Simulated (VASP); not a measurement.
Input of a VASP 6.6.1 run:

The input INCAR:

```
SYSTEM = ZnIn3
ALGO = Normal
EDIFF = 1E-6
ENCUT = 520
GGA = PS
ISIF = 2
ISMEAR = -1
LASPH = .True.
LCHARG = .False.
LREAL = .False.
LWAVE = .False.
NBANDS = 34
NELM = 100
PREC = Accurate
SIGMA = 0.1
```

KPOINTS

```
k-points
0
Gamma
  6 6 6
  0 0 0
```

The input POSCAR:

```
ZnIn3
1.0
    0.0000000000      3.6907310000      3.6907310000
    3.6907310000      0.0000000000      3.6907310000
    3.6907310000      3.6907310000      0.0000000000
Zn In
1 3
Direct
    0.0000000000      0.0000000000      0.0000000000
    0.2500000000      0.2500000000      0.2500000000
    0.7500000000      0.7500000000      0.7500000000
    0.5000000000      0.5000000000      0.5000000000
```

Potentials or basis: VASP PAW PBE potentials, release 64 (Zn, In_d).

The run is started by

```bash
$ cat potpaw_PBE.64/Zn/POTCAR potpaw_PBE.64/In_d/POTCAR > POTCAR
$ mpirun -np 1 vasp_std > vasp.out
```

(1) What does it give for the pressure?

(2) Predict the band gap on the k mesh.

Answers

(1) -2.9 GPa.

(2) none (metal or under the smearing width).

Caveat: the PAW data sets were made with another functional, which shifts forces and pressure a little.

Run time: the PBEsol single point behind this (4 atoms in its input) took 47 s on one MPI rank of Intel Xeon Platinum 8259CL (Skylake/Cascade Lake). The host was shared, so the time is rough.
